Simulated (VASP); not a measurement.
# ZrSbPd (Pnma) in VASP: single point with r2SCAN

Aim: the single point of ZrSbPd with r2SCAN.

All numbers are computed with VASP 6.6.1; they aren't measurements. Logs are shortened: lines on timing, memory, paths and dates and some standing lists are left out, and cuts for length are marked.

### 1 The cell of the first run

It takes space group Pnma (No. 62, orthorhombic). The conventional cell has a = 6.824 Å, b = 4.295 Å, c = 7.881 Å, α = 90.00°, β = 90.00°, γ = 90.00°. Within 3.5 Å of Sb (site symmetry m) lie 4 Pd at 2.63 to 2.72 Å and 5 Zr at 2.92 to 3.03 Å. Zr (site symmetry m) has 6 Sb at 2.92 to 3.70 Å and 6 Pd at 3.06 to 3.26 Å and 4 Zr at 3.51 to 3.80 Å within 3.9 Å. Pd (site symmetry m) has 4 Sb at 2.63 to 2.72 Å and 6 Zr at 3.06 to 3.26 Å and 2 Pd at 3.20 Å within 3.5 Å.

### 2 Single point, r2SCAN

POSCAR reads:

```
ZrSbPd
1.0
    6.8236680000      0.0000000000      0.0000000000
    0.0000000000      4.2950860000      0.0000000000
    0.0000000000      0.0000000000      7.8811670000
Sb Zr Pd
4 4 4
Direct
    0.2584000000      0.2500000000      0.1090000000
    0.2416000000      0.7500000000      0.6090000000
    0.7584000000      0.2500000000      0.3910000000
    0.7416000000      0.7500000000      0.8910000000
    0.5201000000      0.2500000000      0.6983000000
    0.9799000000      0.7500000000      0.1983000000
    0.0201000000      0.2500000000      0.8017000000
    0.4799000000      0.7500000000      0.3017000000
    0.6549000000      0.2500000000      0.0680000000
    0.8451000000      0.7500000000      0.5680000000
    0.1549000000      0.2500000000      0.4320000000
    0.3451000000      0.7500000000      0.9320000000
```

INCAR.step1 reads:

```
  PREC = Accurate
  ENCUT = 550
  ISMEAR = 1
  SIGMA = 0.0126
  LREAL = False
  LASPH = True
  NELM = 120
  NBANDS = 66
  GGA = PE
  ALGO = Normal
  EDIFF = 1E-5
  LWAVE = True
  LCHARG = False
  GGA_COMPAT = False
```

INCAR.step2 reads:

```
  PREC = Accurate
  ENCUT = 550
  EDIFF = 1E-6
  ISMEAR = 1
  SIGMA = 0.0126
  LREAL = False
  LASPH = True
  NELM = 120
  ALGO = Normal
  ISIF = 2
  LWAVE = False
  LCHARG = False
  METAGGA = R2SCAN
  LMIXTAU = True
  NBANDS = 66
  ISTART = 1
  GGA_COMPAT = False
```

KPOINTS reads:

```
regular mesh
0
Gamma
  4 6 4
```

Potentials or basis: VASP PAW PBE potentials, release 64 (Sb, Zr_sv, Pd).

Command:

```bash
> cat potpaw_PBE.64/Sb/POTCAR potpaw_PBE.64/Zr_sv/POTCAR potpaw_PBE.64/Pd/POTCAR > POTCAR
> cp INCAR.step1 INCAR
> mpirun -np 1 vasp_std > vasp.out
> cp INCAR.step2 INCAR
> mpirun -np 1 vasp_std > vasp.out
```

OUTCAR:

```text
PREC = Accurate
   ENCUT = 550
   EDIFF = 1E-6
   ISMEAR = 1
   LREAL = False
   LASPH = True
   NELM = 120
   ISIF = 2
   METAGGA = R2SCAN
   ISTART = 1

 ion  position               nearest neighbor table
   1  0.258  0.250  0.109-  12 2.63  12 2.63  11 2.64   9 2.72   7 2.92   6 2.95   6 2.95   8 3.03
                             8 3.03   5 3.70
   2  0.242  0.750  0.609-  11 2.63  11 2.63  12 2.64  10 2.72   8 2.92   5 2.95   5 2.95   7 3.03
                             7 3.03   6 3.70
   3  0.758  0.250  0.391-  10 2.63  10 2.63   9 2.64  11 2.72   5 2.92   8 2.95   8 2.95   6 3.03
                             6 3.03   7 3.70
   4  0.742  0.750  0.891-   9 2.63   9 2.63  10 2.64  12 2.72   6 2.92   7 2.95   7 2.95   5 3.03
                             5 3.03   8 3.70
   5  0.520  0.250  0.698-   3 2.92   2 2.95   2 2.95   4 3.03   4 3.03   9 3.06  12 3.07  12 3.07
                            10 3.25  10 3.25  11 3.26   7 3.51   7 3.51   1 3.70   8 3.80   8 3.80
   6  0.980  0.750  0.198-   4 2.92   1 2.95   1 2.95   3 3.03   3 3.03  10 3.06  11 3.07  11 3.07
                             9 3.25   9 3.25  12 3.26   8 3.51   8 3.51   2 3.70   7 3.80   7 3.80
   7  0.020  0.250  0.802-   1 2.92   4 2.95   4 2.95   2 3.03   2 3.03  11 3.06  10 3.07  10 3.07
                            12 3.25  12 3.25   9 3.26   5 3.51   5 3.51   3 3.70   6 3.80   6 3.80
   8  0.480  0.750  0.302-   2 2.92   3 2.95   3 2.95   1 3.03   1 3.03  12 3.06   9 3.07   9 3.07
                            11 3.25  11 3.25  10 3.26   6 3.51   6 3.51   4 3.70   5 3.80   5 3.80
   9  0.655  0.250  0.068-   4 2.63   4 2.63   3 2.64   1 2.72   5 3.06   8 3.07   8 3.07  12 3.20
                            12 3.20   6 3.25   6 3.25   7 3.26
  10  0.845  0.750  0.568-   3 2.63   3 2.63   4 2.64   2 2.72   6 3.06   7 3.07   7 3.07  11 3.20
                            11 3.20   5 3.25   5 3.25   8 3.26
  11  0.155  0.250  0.432-   2 2.63   2 2.63   1 2.64   3 2.72   7 3.06   6 3.07   6 3.07  10 3.20
                            10 3.20   8 3.25   8 3.25   5 3.26
  12  0.345  0.750  0.932-   1 2.63   1 2.63   2 2.64   4 2.72   8 3.06   5 3.07   5 3.07   9 3.20
                             9 3.20   7 3.25   7 3.25   6 3.26

  LATTYP: Found a simple orthorhombic cell.
 ALAT       =     4.2950860000
 B/A-ratio  =     1.5887151037
 C/A-ratio  =     1.8349264718

  Lattice vectors:

 A1 = (   0.0000000000,  -4.2950860000,   0.0000000000)
 A2 = (   6.8236680000,   0.0000000000,   0.0000000000)
 A3 = (   0.0000000000,   0.0000000000,   7.8811670000)

Analysis of symmetry for initial positions (statically):
=====================================================================
 Subroutine PRICEL returns:
 Original cell was already a primitive cell.

 Routine SETGRP: Setting up the symmetry group for a
 simple orthorhombic supercell.

 Subroutine GETGRP returns: Found  8 space group operations
 (whereof  2 operations were pure point group operations)
 out of a pool of  8 trial point group operations.

The static configuration has the point symmetry S_2 .
 The point group associated with its full space group is D_2h.

Analysis of symmetry for dynamics (positions and initial velocities):
=====================================================================
 Subroutine PRICEL returns:
 Original cell was already a primitive cell.

 Routine SETGRP: Setting up the symmetry group for a
 simple orthorhombic supercell.

 Subroutine GETGRP returns: Found  8 space group operations
 (whereof  2 operations were pure point group operations)
 out of a pool of  8 trial point group operations.

The dynamic configuration has the point symmetry S_2 .
 The point group associated with its full space group is D_2h.

 Subroutine INISYM returns: Found  8 space group operations
 (whereof  2 operations are pure point group operations),
 and found     1 'primitive' translations

----------------------------------------------------------------------------------------

                                     Primitive cell

  volume of cell :     230.9831

  direct lattice vectors                    reciprocal lattice vectors
     6.823668000  0.000000000  0.000000000     0.146548748  0.000000000  0.000000000
[... 46 lines left out ...]
     0.036637187  0.000000000  0.000000000     0.250000000  0.000000000  0.000000000
     0.000000000  0.038804035  0.000000000     0.000000000  0.166666667  0.000000000
     0.000000000  0.000000000  0.031721191     0.000000000  0.000000000  0.250000000

  Length of vectors
     0.036637187  0.038804035  0.031721191

  Shift w.r.t. Gamma in fractional coordinates (k-lattice)
     0.000000000  0.000000000  0.000000000

 Subroutine IBZKPT returns following result:
 ===========================================

 Found     36 irreducible k-points:

 Following reciprocal coordinates:
            Coordinates               Weight
  0.000000  0.000000  0.000000      1.000000
  0.250000  0.000000  0.000000      2.000000
  0.500000  0.000000  0.000000      1.000000
  0.000000  0.166667  0.000000      2.000000
  0.250000  0.166667  0.000000      4.000000
  0.500000  0.166667  0.000000      2.000000
[... 16 lines left out ...]
  0.250000  0.500000  0.250000      4.000000
  0.500000  0.500000  0.250000      2.000000
 [... further k-points ...]
   k-points           NKPTS =     36   k-points in BZ     NKDIM =     36   number of bands    NBANDS=     66
   number of dos      NEDOS =    301   number of ions     NIONS =     12
   total plane-waves  NPLWV = 116640
   dimension x,y,z NGX =    54 NGY =   36 NGZ =   60
   dimension x,y,z NGXF=   108 NGYF=   72 NGZF=  120
   ions per type =               4   4   4
   NGX,Y,Z   is equivalent  to a cutoff of  13.16, 13.93, 12.66 a.u.
   NGXF,Y,Z  is equivalent  to a cutoff of  26.31, 27.87, 25.31 a.u.
 SYSTEM =  unknown system
   PREC   = accura    normal or accurate (medium, high low for compatibility)
   ISTART =      1    job   : 0-new  1-cont  2-samecut
   ICHARG =      0    charge: 1-file 2-atom 10-const
   ISPIN  =      1    spin polarized calculation?
   LNONCOLLINEAR =      F non collinear calculations
   LSORBIT =      F    spin-orbit coupling
   LASPH  =      T    aspherical Exc in radial PAW
   ENCUT  =  550.0 eV  40.42 Ry    6.36 a.u.  13.05  8.21 15.07*2*pi/ulx,y,z
   NELM   =    120;   NELMIN=  2; NELMDL=  0     # of ELM steps
   EDIFF  = 0.1E-05   stopping-criterion for ELM
   LREAL  =      F    real-space projection
   EDIFFG = 0.1E-04   stopping-criterion for IOM
   NSW    =      0    number of steps for IOM
   IBRION =     -1    ionic relax: 0-MD 1-quasi-New 2-CG
   NFREE  =      0    steps in history (QN), initial steepest desc. (CG)
   ISIF   =      2    stress and relaxation
   ISYM   =      2    0-nonsym 1-usesym 2-fastsym
   POTIM  = 0.5000    time-step for ionic-motion
   TEBEG  =    0.0;   TEEND  =   0.0 temperature during run
   PSTRESS=    0.0 pullay stress
   NELECT =     108.0000    total number of electrons
   NUPDOWN=      -1.0000    fix difference up-down
   EMIN   =  10.00;   EMAX   =-10.00  energy-range for DOS
   EFERMI =   0.00;   METHOD = LEGACY
   ISMEAR =     1;   SIGMA  =   0.01  broadening in eV -4-tet -1-fermi 0-gaus
   EFERMI_NEDOS =   21; number of points for ismear=-14 and -15
   IALGO  =     38    algorithm
   IMIX   =      4    mixing-type and parameters
     AMIX     =   0.40;   BMIX     =  1.00
     AMIX_MAG =   1.60;   BMIX_MAG =  1.00
  volume/ion in A,a.u.               =      19.25       129.90
  Fermi-wavevector in a.u.,A,eV,Ry     =   1.270640  2.401162 21.966973  1.614527
  Thomas-Fermi vector in A             =   2.403617
   LORBIT       =      0    0 simple, 1 ext, 2 COOP (PROOUT), +10 PAW based schemes
   METAGGA = R2SCAN    functional components
   LHFCALC =     F    Hartree Fock is set to
   AEXX    =    0.0000 exact exchange contribution
   IVDW    =     0    specifies the selected vdW correction
   LEPSILON=     F    determine dielectric tensor
   LRPA    =     F    only Hartree local field effects (RPA)
 non-spin polarized calculation
 Methfessel and Paxton  Order N= 1 SIGMA  =   0.01
  energy-cutoff  :      550.00
  volume of cell :      230.98
 maximum number of plane-waves:      6832
 NGX is ok and might be reduce to    54
   NGX = 27   NGY = 17   NGZ = 31

 number of electron     108.0000000 magnetization

 Free energy of the ion-electron system (eV)
  ---------------------------------------------------
  ext. energy  EPLUGINS =         0.00000000
  ---------------------------------------------------
  free energy    TOTEN  =      -295.22961377 eV

  energy without entropy =     -295.22951006  energy(sigma->0) =     -295.22957920

 E-fermi :  11.0888     XC(G=0): -12.6195

 val. band max:       11.0579704359   @ k =   0.2500   0.5000   0.0000
 cond. band min:      11.0927226414   @ k =   0.5000   0.5000   0.0000
 fundamental gap:      0.0347522056
 Fermi energy:        11.0887712719

 k-point     1 :       0.0000    0.0000    0.0000
  band No.  band energies     occupation
      1     -40.2487      2.00000
      2     -40.2422      2.00000
      3     -40.2313      2.00000
      4     -40.2251      2.00000
      5     -17.6870      2.00000
      6     -17.6861      2.00000
[... 1645 lines left out ...]
     65      14.0125      0.00000
     66      14.0125      0.00000

 [... further k-points ...]

------------------------ aborting loop because EDIFF is reached ----------------------------------------

  FORCE on cell =-STRESS in cart. coord.  units (eV):
  Direction    XX          YY          ZZ          XY          YZ          ZX
  --------------------------------------------------------------------------------------
  -------------------------------------------------------------------------------------
  Total        4.2547189      6.0345385      5.7351132     -0.0000000      0.0000000      0.0000000
  in kB       29.5121720     41.8576037     39.7806882     -0.0000000      0.0000000      0.0000000
  external PRESSURE =      37.0501546 kB  Pullay stress =       0.0000000 kB

 VOLUME and BASIS-vectors are now :
 -----------------------------------------------------------------------------
  energy-cutoff  :      550.00
  volume of cell :      230.98
      direct lattice vectors                 reciprocal lattice vectors
     6.823668000  0.000000000  0.000000000     0.146548748  0.000000000  0.000000000
     0.000000000  4.295086000  0.000000000     0.000000000  0.232824209  0.000000000
     0.000000000  0.000000000  7.881167000     0.000000000  0.000000000  0.126884762

 POSITION                                       TOTAL-FORCE (eV/Angst)
 -----------------------------------------------------------------------------------
      1.76324      1.07377      0.85905         0.122177     -0.000000     -0.043432
      1.64860      3.22131      4.79963        -0.122177     -0.000000     -0.043432
      5.17507      1.07377      3.08154         0.122177     -0.000000      0.043432
      5.06043      3.22131      7.02212        -0.122177     -0.000000      0.043432
      3.54899      1.07377      5.50342         0.046548      0.000000     -0.108381
      6.68651      3.22131      1.56284        -0.046548     -0.000000     -0.108381
      0.13716      1.07377      6.31833         0.046548      0.000000      0.108381
      3.27468      3.22131      2.37775        -0.046548     -0.000000      0.108381
      4.46882      1.07377      0.53592         0.071741     -0.000000      0.089883
      5.76668      3.22131      4.47650        -0.071741     -0.000000      0.089883
      1.05699      1.07377      3.40466         0.071741     -0.000000     -0.089883
      2.35485      3.22131      7.34525        -0.071741     -0.000000     -0.089883
 -----------------------------------------------------------------------------------
    total drift:                                0.000000      0.000000     -0.000000

  FREE ENERGIE OF THE ION-ELECTRON SYSTEM (eV)
  ---------------------------------------------------
  free  energy   TOTEN  =      -295.2296137665 eV

  energy  without entropy=     -295.2295100600  energy(sigma->0) =     -295.22957920
```

Wall time 28 min (1 thread of Intel Xeon 6975P-C (Granite Rapids), shared host); peak memory 0.69 GiB.

Results:

* Free energy: -295.2296 eV
* Pressure: 3.7 GPa
* Largest force: 0.130 eV/Å
* Band gap on the k mesh: zero (bands 54 and 55 overlap by 0.46 eV)

Forces on the atoms (eV/Å):
```
Sb   0.122  0.000 -0.043
Sb  -0.122  0.000 -0.043
Sb   0.122  0.000  0.043
Sb  -0.122  0.000  0.043
Zr   0.047  0.000 -0.108
Zr  -0.047  0.000 -0.108
Zr   0.047  0.000  0.108
Zr  -0.047  0.000  0.108
Pd   0.072  0.000  0.090
Pd  -0.072  0.000  0.090
Pd   0.072  0.000 -0.090
Pd  -0.072  0.000 -0.090
```

Caveat: the cell stands under pressure; the PAW data sets were made with another functional, which shifts forces and pressure a little; spin-orbit coupling is left out, which moves the levels of the heavy elements.

The gap in the log of VASP goes by the Fermi energy; the results here count the filled bands.